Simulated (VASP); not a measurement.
# CaPd (Pm-3m) in VASP: settings compared, part 2 of 2

VASP 6.6.1. Earlier steps stand in the parts before.

### 3 Single point, PBEsol+U

This run uses another cell than the first one, of 21.09 Å³/atom.

Contents of INCAR:

```
ALGO     = Normal         # electronic algorithm
EDIFF    = 1E-6           # SCF threshold, eV
ENCUT    = 500            # plane-wave cutoff, eV
GGA      = PS             # functional
GGA_COMPAT= F            
ISIF     = 2              # what is computed and relaxed
ISMEAR   = -1             # smearing method
LASPH    = T              # aspherical terms in the spheres
LCHARG   = F              # write CHGCAR
LDAU     = T              # DFT+U
LDAUJ    = 0 0          
LDAUL    = -1 2           # shell
LDAUPRINT= 1            
LDAUTYPE = 2            
LDAUU    = 0 5            # U, eV
LMAXMIX  = 4              # l up to which the mixer works
LREAL    = F              # projectors in reciprocal space
LWAVE    = F              # write WAVECAR
NBANDS   = 17             # bands
NELM     = 200            # most SCF steps
PREC     = Accurate       # precision mode
SIGMA    = 0.05           # smearing width, eV
```

Contents of KPOINTS:

```
k-points
0
Gamma
  10 10 10
```

Contents of POSCAR:

```
CaPd
1.0
    3.4811302096      0.0000000000      0.0000000000
    0.0000000000      3.4811302096      0.0000000000
    0.0000000000      0.0000000000      3.4811302096
Ca Pd
1 1
Direct
    0.0000000000      0.0000000000      0.0000000000
    0.5000000000      0.5000000000      0.5000000000
```

Potentials or basis: VASP PAW PBE potentials, release 64 (Ca_sv, Pd).

Run with:

```console
$ cat potpaw_PBE.64/Ca_sv/POTCAR potpaw_PBE.64/Pd/POTCAR > POTCAR
$ mpirun -np 1 vasp_std > vasp.out
```

OUTCAR:

```text
EDIFF = 1E-6
   ENCUT = 500
   GGA = PS
   ISIF = 2
   ISMEAR = -1
   LASPH = T
   LREAL = F
   NELM = 200
   PREC = Accurate

 ion  position               nearest neighbor table
   1  0.000  0.000  0.000-   2 3.01   2 3.01   2 3.01   2 3.01   2 3.01   2 3.01   2 3.01   2 3.01

   2  0.500  0.500  0.500-   1 3.01   1 3.01   1 3.01   1 3.01   1 3.01   1 3.01   1 3.01   1 3.01

  LATTYP: Found a simple cubic cell.
 ALAT       =     3.4811302096

  Lattice vectors:

 A1 = (   3.4811302096,   0.0000000000,   0.0000000000)
 A2 = (   0.0000000000,   3.4811302096,   0.0000000000)
 A3 = (   0.0000000000,   0.0000000000,   3.4811302096)

Analysis of symmetry for initial positions (statically):
=====================================================================
 Subroutine PRICEL returns:
 Original cell was already a primitive cell.

 Routine SETGRP: Setting up the symmetry group for a
 simple cubic supercell.

 Subroutine GETGRP returns: Found 48 space group operations
 (whereof 48 operations were pure point group operations)
 out of a pool of 48 trial point group operations.

The static configuration has the point symmetry O_h .

Analysis of symmetry for dynamics (positions and initial velocities):
=====================================================================
 Subroutine PRICEL returns:
 Original cell was already a primitive cell.

 Routine SETGRP: Setting up the symmetry group for a
 simple cubic supercell.

 Subroutine GETGRP returns: Found 48 space group operations
 (whereof 48 operations were pure point group operations)
 out of a pool of 48 trial point group operations.

The dynamic configuration has the point symmetry O_h .

 Subroutine INISYM returns: Found 48 space group operations
 (whereof 48 operations are pure point group operations),
 and found     1 'primitive' translations

----------------------------------------------------------------------------------------

                                     Primitive cell

  volume of cell :      42.1853

  direct lattice vectors                    reciprocal lattice vectors
     3.481130210  0.000000000  0.000000000     0.287263027  0.000000000  0.000000000
     0.000000000  3.481130210  0.000000000     0.000000000  0.287263027  0.000000000
     0.000000000  0.000000000  3.481130210     0.000000000  0.000000000  0.287263027

  length of vectors
     3.481130210  3.481130210  3.481130210     0.287263027  0.287263027  0.287263027

  position of ions in fractional coordinates (direct lattice)
     0.000000000  0.000000000  0.000000000
     0.500000000  0.500000000  0.500000000

  ion indices of the primitive-cell ions
   primitive index   ion index
                 1           1
                 2           2

[... 86 lines left out ...]
   ISMEAR =    -1;   SIGMA  =   0.05  broadening in eV -4-tet -1-fermi 0-gaus
   EFERMI_NEDOS =   21; number of points for ismear=-14 and -15
   IALGO  =     38    algorithm
   IMIX   =      4    mixing-type and parameters
     AMIX     =   0.40;   BMIX     =  1.00
     AMIX_MAG =   1.60;   BMIX_MAG =  1.00
  volume/ion in A,a.u.               =      21.09       142.34
  Fermi-wavevector in a.u.,A,eV,Ry     =   1.276531  2.412293 22.171107  1.629530
  Thomas-Fermi vector in A             =   2.409181
   LORBIT       =      0    0 simple, 1 ext, 2 COOP (PROOUT), +10 PAW based schemes
 LDA+U is selected, type is set to LDAUTYPE =  2
   angular momentum for each species LDAUL =    -1    2
   U (eV)           for each species LDAUU =   0.0  5.0
   J (eV)           for each species LDAUJ =   0.0  0.0
   GGA     = PS    functional components
   LHFCALC =     F    Hartree Fock is set to
   AEXX    =    0.0000 exact exchange contribution
   IVDW    =     0    specifies the selected vdW correction
   LEPSILON=     F    determine dielectric tensor
   LRPA    =     F    only Hartree local field effects (RPA)
 non-spin polarized calculation
  energy-cutoff  :      500.00
  volume of cell :       42.19
 maximum number of plane-waves:      1108
 NGX is ok and might be reduce to    28
   NGX = 13   NGY = 13   NGZ = 13

atom =   2  type =  2  l = 2

 onsite density matrix

spin component  1

  0.9319 -0.0000  0.0000  0.0000 -0.0000
 -0.0000  0.9319  0.0000  0.0000  0.0000
  0.0000  0.0000  0.9117 -0.0000  0.0000
  0.0000  0.0000 -0.0000  0.9319 -0.0000
 -0.0000  0.0000  0.0000 -0.0000  0.9117

spin component  2

  0.9319 -0.0000  0.0000  0.0000 -0.0000
 -0.0000  0.9319  0.0000  0.0000  0.0000
  0.0000  0.0000  0.9117 -0.0000  0.0000
  0.0000  0.0000 -0.0000  0.9319 -0.0000
 -0.0000  0.0000  0.0000 -0.0000  0.9117

 occupancies and eigenvectors

  o =  0.9117  v =  0.0000 -0.0000 -0.9863  0.0000  0.1652  0.0000  0.0000  0.0000  0.0000  0.0000      0.0000  0.0000  0.0000  0.0000  0.0000  0.0000  0.0000  0.0000  0.0000  0.0000
  o =  0.9117  v =  0.0000  0.0000  0.0000  0.0000  0.0000  0.0000 -0.0000 -0.9863  0.0000  0.1652      0.0000  0.0000  0.0000  0.0000  0.0000  0.0000  0.0000  0.0000  0.0000  0.0000
  o =  0.9117  v =  0.0000  0.0000 -0.1652  0.0000 -0.9863  0.0000  0.0000  0.0000  0.0000  0.0000      0.0000  0.0000  0.0000  0.0000  0.0000  0.0000  0.0000  0.0000  0.0000  0.0000
  o =  0.9117  v =  0.0000  0.0000  0.0000  0.0000  0.0000  0.0000  0.0000 -0.1652  0.0000 -0.9863      0.0000  0.0000  0.0000  0.0000  0.0000  0.0000  0.0000  0.0000  0.0000  0.0000
  o =  0.9319  v =  0.0000 -0.2599 -0.0000 -0.9656 -0.0000  0.0000  0.0000  0.0000  0.0000  0.0000      0.0000  0.0000  0.0000  0.0000  0.0000  0.0000  0.0000  0.0000  0.0000  0.0000
  o =  0.9319  v =  0.0000  0.0000  0.0000  0.0000  0.0000  0.0000 -0.2599 -0.0000 -0.9656 -0.0000      0.0000  0.0000  0.0000  0.0000  0.0000  0.0000  0.0000  0.0000  0.0000  0.0000
  o =  0.9319  v =  0.0000  0.0000  0.0000  0.0000  0.0000  0.0000 -0.9656  0.0000  0.2599 -0.0000      0.0000  0.0000  0.0000  0.0000  0.0000  0.0000  0.0000  0.0000  0.0000  0.0000
  o =  0.9319  v =  0.0000 -0.9656  0.0000  0.2599 -0.0000  0.0000  0.0000  0.0000  0.0000  0.0000      0.0000  0.0000  0.0000  0.0000  0.0000  0.0000  0.0000  0.0000  0.0000  0.0000
  o =  0.9319  v =  1.0000  0.0000  0.0000  0.0000  0.0000  0.0000  0.0000  0.0000  0.0000  0.0000      0.0000  0.0000  0.0000  0.0000  0.0000  0.0000  0.0000  0.0000  0.0000  0.0000
  o =  0.9319  v =  0.0000  0.0000  0.0000  0.0000  0.0000  1.0000  0.0000  0.0000  0.0000  0.0000      0.0000  0.0000  0.0000  0.0000  0.0000  0.0000  0.0000  0.0000  0.0000  0.0000

 number of electron      20.0000001 magnetization

 Free energy of the ion-electron system (eV)
  ---------------------------------------------------
  ext. energy  EPLUGINS =         0.00000000
  ---------------------------------------------------
  free energy    TOTEN  =        -6.92161595 eV

  energy without entropy =       -6.91598220  energy(sigma->0) =       -6.91879908

 E-fermi :   5.2331     XC(G=0): -10.6849

 val. band max:        5.1752274896   @ k =   0.5000   0.4000   0.2000
 cond. band min:       5.2635889989   @ k =   0.5000   0.4000   0.3000
 fundamental gap:      0.0883615092
 Fermi energy:         5.2331022989

 k-point     1 :       0.0000    0.0000    0.0000
  band No.  band energies     occupation
      1     -35.2612      2.00000
      2     -16.2573      2.00000
      3     -16.2573      2.00000
      4     -16.2573      2.00000
      5       0.2651      2.00000
      6       0.9766      2.00000
[... 457 lines left out ...]
      4     -16.2696      2.00000
      5       1.3152      2.00000
      6       1.3618      2.00000
[... 9 lines left out ...]
     16      11.8416      0.00000
     17      15.3071      0.00000

 [... further k-points ...]

------------------------ aborting loop because EDIFF is reached ----------------------------------------

  FORCE on cell =-STRESS in cart. coord.  units (eV):
  Direction    XX          YY          ZZ          XY          YZ          ZX
  --------------------------------------------------------------------------------------
  -------------------------------------------------------------------------------------
  Total       -0.5010185     -0.5010185     -0.5010185     -0.0000000      0.0000000     -0.0000000
  in kB      -19.0284560    -19.0284560    -19.0284560     -0.0000000      0.0000000     -0.0000000
  external PRESSURE =     -19.0284560 kB  Pullay stress =       0.0000000 kB

 VOLUME and BASIS-vectors are now :
 -----------------------------------------------------------------------------
  energy-cutoff  :      500.00
  volume of cell :       42.19
      direct lattice vectors                 reciprocal lattice vectors
     3.481130210  0.000000000  0.000000000     0.287263027  0.000000000  0.000000000
     0.000000000  3.481130210  0.000000000     0.000000000  0.287263027  0.000000000
     0.000000000  0.000000000  3.481130210     0.000000000  0.000000000  0.287263027

 POSITION                                       TOTAL-FORCE (eV/Angst)
 -----------------------------------------------------------------------------------
      0.00000      0.00000      0.00000         0.000000      0.000000      0.000000
      1.74057      1.74057      1.74057         0.000000      0.000000      0.000000
 -----------------------------------------------------------------------------------
    total drift:                                0.000000      0.000000      0.000000

  FREE ENERGIE OF THE ION-ELECTRON SYSTEM (eV)
  ---------------------------------------------------
  free  energy   TOTEN  =        -6.9216159490 eV

  energy  without entropy=       -6.9159822023  energy(sigma->0) =       -6.91879908
```

It took 26 s on 1 thread of Intel Xeon (Emerald Rapids), shared host; peak memory 0.18 GiB.

Results:

```
Free energy            : -6.9216 eV
Pressure               : -1.9 GPa
Band gap on the k mesh : zero (bands 10 and 11 overlap by 1.10 eV)
```

Levels at points of the mesh, in eV from the Fermi level:
| k point | band 7 | band 8 | band 9 | band 10 | band 11 | band 12 | band 13 | band 14 |
| --- | --- | --- | --- | --- | --- | --- | --- | --- |
| (0.00, 0.00, 0.00) | -4.26 | -3.10 | -3.10 | -3.10 | 2.79 | 2.79 | 5.66 | 5.66 |
| (0.50, 0.00, 0.00) | -3.34 | -3.34 | -2.97 | -1.44 | -0.48 | 2.18 | 3.52 | 3.52 |
| (0.50, 0.50, 0.00) | -3.59 | -3.59 | -2.41 | 0.14 | 1.78 | 1.78 | 3.13 | 5.07 |
| (0.50, 0.50, 0.50) | -3.84 | -2.38 | -2.38 | 0.60 | 0.60 | 0.60 | 5.33 | 6.34 |

Eigenvalues of the final occupation matrices:
```
    site  spin  trace               eigenvalues
site 2 d     1   4.62  0.91 0.91 0.93 0.93 0.93
site 2 d     2   4.62  0.91 0.91 0.93 0.93 0.93
```

Caveat: the PAW data sets were made with another functional, which shifts forces and pressure a little; U without spin polarisation on a metal has little footing; the U is typed as a test and isn't derived for this compound.

### 4 Relaxation of cell and atoms, PBEsol

This run uses another cell than the first one, of 21.54 Å³/atom.

Contents of INCAR:

```
SYSTEM = CaPd
PREC = Accurate
ENCUT = 500
EDIFF = 1E-7
ISMEAR = -1
SIGMA = 0.05
LREAL = .FALSE.
LASPH = .TRUE.
NELM = 120
ALGO = Normal
ISIF = 3
LWAVE = .FALSE.
LCHARG = .FALSE.
GGA = PS
IBRION = 2
NSW = 100
EDIFFG = -0.002
GGA_COMPAT = .FALSE.
NELMIN = 4
```

Contents of KPOINTS:

```
regular mesh
0
G
  10 10 10
  0 0 0
```

Contents of POSCAR:

```
CaPd
1.0
    3.5056854800      0.0000000000      0.0000000000
    0.0000000000      3.5056854800      0.0000000000
    0.0000000000      0.0000000000      3.5056854800
Ca Pd
1 1
Direct
    0.0000000000      0.0000000000      0.0000000000
    0.5000000000      0.5000000000      0.5000000000
```

Run with:

```console
$ cat potpaw_PBE.64/Ca_sv/POTCAR potpaw_PBE.64/Pd/POTCAR > POTCAR
$ mpirun -np 1 vasp_std > vasp.out
```

Wall time 55 s (1 thread of Intel Xeon (Emerald Rapids), shared host); peak memory 0.19 GiB.

Results (log left out):

```yaml
Free_energy: -9.3197 eV
Relaxed_volume: 20.93 Å³/atom
Relaxed_cell: a = 3.472 Å, b = 3.472 Å, c = 3.472 Å, α = 90.00°, β = 90.00°, γ = 90.00°
Space_group_after_relaxing_to_0.1_Å: Pm-3m (No. 221)
Energy_gained_by_relaxing: 3.4 meV/atom
Ionic_steps: 3
Pressure_after_relaxing: 0.0 GPa
Band_gap_on_the_k_mesh: zero (bands 10 and 11 overlap by 0.77 eV)
```

Step by step:
```csv
step,energy change (eV),largest force (eV/Å),pressure (GPa),volume (Å³)
1,0.0000,0.0000,-1.71,43.08
2,-0.0065,0.0000,0.31,41.66
3,-0.0067,0.0000,0.01,41.86
```

Final structure:
```
Ca Pd
1.0
     3.47221    0.00000    0.00000
     0.00000    3.47221    0.00000
     0.00000    0.00000    3.47221
Ca Pd
1 1
Direct
  0.00000 0.00000 0.00000
  0.50000 0.50000 0.50000
```

Levels at points of the mesh, in eV from the Fermi level:
```tsv
k point	band 6	band 7	band 8	band 9	band 10	band 11	band 12	band 13	band 14
(0.00, 0.00, 0.00)	-3.39	-3.39	-1.97	-1.97	-1.97	3.12	3.12	5.99	5.99
(0.50, 0.00, 0.00)	-2.93	-2.22	-2.22	-1.82	-1.60	-0.25	2.31	3.60	3.60
(0.50, 0.50, 0.00)	-3.37	-2.52	-2.52	-1.37	0.28	1.55	1.55	3.51	5.45
(0.50, 0.50, 0.50)	-2.79	-2.79	-1.34	-1.34	0.46	0.46	0.46	4.82	6.66
```

Caveat: the PAW data sets were made with another functional, which shifts forces and pressure a little.

### 5 Relaxation of cell and atoms, PBEsol+U

This run uses another cell than the first one, of 21.54 Å³/atom.

Contents of INCAR:

```
PREC     = Accurate       # precision mode
ENCUT    = 500            # plane-wave cutoff, eV
EDIFF    = 1E-7           # SCF threshold, eV
ISMEAR   = -1             # smearing method
SIGMA    = 0.05           # smearing width, eV
LREAL    = False          # projectors in reciprocal space
LASPH    = True           # aspherical terms in the spheres
NELM     = 200            # most SCF steps
ALGO     = Normal         # electronic algorithm
ISIF     = 3              # what is computed and relaxed
LWAVE    = False          # write WAVECAR
LCHARG   = False          # write CHGCAR
LMAXMIX  = 4              # l up to which the mixer works
LDAU     = True           # DFT+U
LDAUTYPE = 2            
LDAUL    = -1 2           # shell
LDAUU    = 0 5            # U, eV
LDAUJ    = 0 0          
LDAUPRINT= 1            
GGA      = PS             # functional
IBRION   = 2              # ionic algorithm
NSW      = 100            # ionic steps
EDIFFG   = -0.002         # ionic threshold
GGA_COMPAT= False        
NELMIN   = 4
```

Contents of KPOINTS:

```
regular mesh
0
Gamma
  10 10 10
```

POSCAR is that of step 4.

Run with:

```console
$ cat potpaw_PBE.64/Ca_sv/POTCAR potpaw_PBE.64/Pd/POTCAR > POTCAR
$ mpirun -np 1 vasp_std > vasp.out
```

Wall time 79 s (1 thread of Intel Xeon (Emerald Rapids), shared host); peak memory 0.18 GiB.

It converged, with:

- Free energy: -6.9309 eV
- Relaxed volume: 20.40 Å³/atom
- Relaxed cell: a = 3.442 Å, b = 3.442 Å, c = 3.442 Å, α = 90.00°, β = 90.00°, γ = 90.00°
- Space group after relaxing (to 0.1 Å): Pm-3m (No. 221)
- Energy gained by relaxing: 11.1 meV/atom
- Ionic steps: 3
- Pressure after relaxing: 0.0 GPa
- Band gap on the k mesh: zero (bands 10 and 11 overlap by 1.02 eV)

Step by step:
| step | energy change (eV) | largest force (eV/Å) | pressure (GPa) | volume (Å³) |
| --- | --- | --- | --- | --- |
| 1 | 0.0000 | 0.0000 | -2.96 | 43.08 |
| 2 | -0.0221 | 0.0000 | 0.22 | 40.65 |
| 3 | -0.0222 | 0.0000 | 0.01 | 40.80 |

Final structure:
```cif
data_structure
_symmetry_space_group_name_H-M 'P 1'
_symmetry_Int_Tables_number 1
_cell_length_a 3.4425
_cell_length_b 3.4425
_cell_length_c 3.4425
_cell_angle_alpha 90.000
_cell_angle_beta 90.000
_cell_angle_gamma 90.000
_cell_volume 40.80
loop_
_atom_site_label
_atom_site_type_symbol
_atom_site_fract_x
_atom_site_fract_y
_atom_site_fract_z
_atom_site_occupancy
Ca1 Ca 0.00000 0.00000 0.00000 1
Pd1 Pd 0.50000 0.50000 0.50000 1
```

Levels at points of the mesh, in eV from the Fermi level:
```
           k point  band 7  band 8  band 9  band 10  band 11  band 12  band 13  band 14
(0.00, 0.00, 0.00)   -4.42   -3.19   -3.19    -3.19     2.84     2.84     5.80     5.80
(0.50, 0.00, 0.00)   -3.43   -3.43   -3.05    -1.46    -0.43     2.17     3.57     3.57
(0.50, 0.50, 0.00)   -3.71   -3.71   -2.46     0.15     1.85     1.85     3.21     5.20
(0.50, 0.50, 0.50)   -3.94   -2.43   -2.43     0.55     0.55     0.55     5.52     6.50
```

Eigenvalues of the final occupation matrices:
```csv
site,spin,trace,eigenvalues
site 2 d,1,4.62,0.91 0.91 0.93 0.93 0.93
site 2 d,2,4.62,0.91 0.91 0.93 0.93 0.93
```

Caveat: the PAW data sets were made with another functional, which shifts forces and pressure a little; U without spin polarisation on a metal has little footing; the U is typed as a test and isn't derived for this compound.

### 6 Summary

```csv
task,level,U,cell,gap on the mesh (eV),pressure (GPa),relaxed volume (Å³/atom)
single point,PBEsol,-,"a = 3.470 Å, 2 atoms",none,0.1,-
single point,PBEsol+U,Pd d U = 5.0 eV,"a = 3.481 Å, 2 atoms",none,-1.9,-
relaxation of cell and atoms,PBEsol,-,"relaxed from a = 3.506 Å, 2 atoms",none,0.0,20.93
relaxation of cell and atoms,PBEsol+U,Pd d U = 5.0 eV,"relaxed from a = 3.506 Å, 2 atoms",none,0.0,20.40
```

Alike in all rows: potentials or basis VASP PAW PBE potentials, release 64 (Ca_sv, Pd); no spin polarisation; k mesh 10 × 10 × 10; cutoff (eV) 500; smearing fermi-dirac 0.05 eV.

Caveats: the PAW data sets were made with another functional, which shifts forces and pressure a little; U without spin polarisation on a metal has little footing (at least some runs); the U is typed as a test and isn't derived for this compound (at least some runs).

Absolute energies hang on the potentials; compare differences alone.

The gap in the log of VASP goes by the Fermi energy; the results here count the filled bands.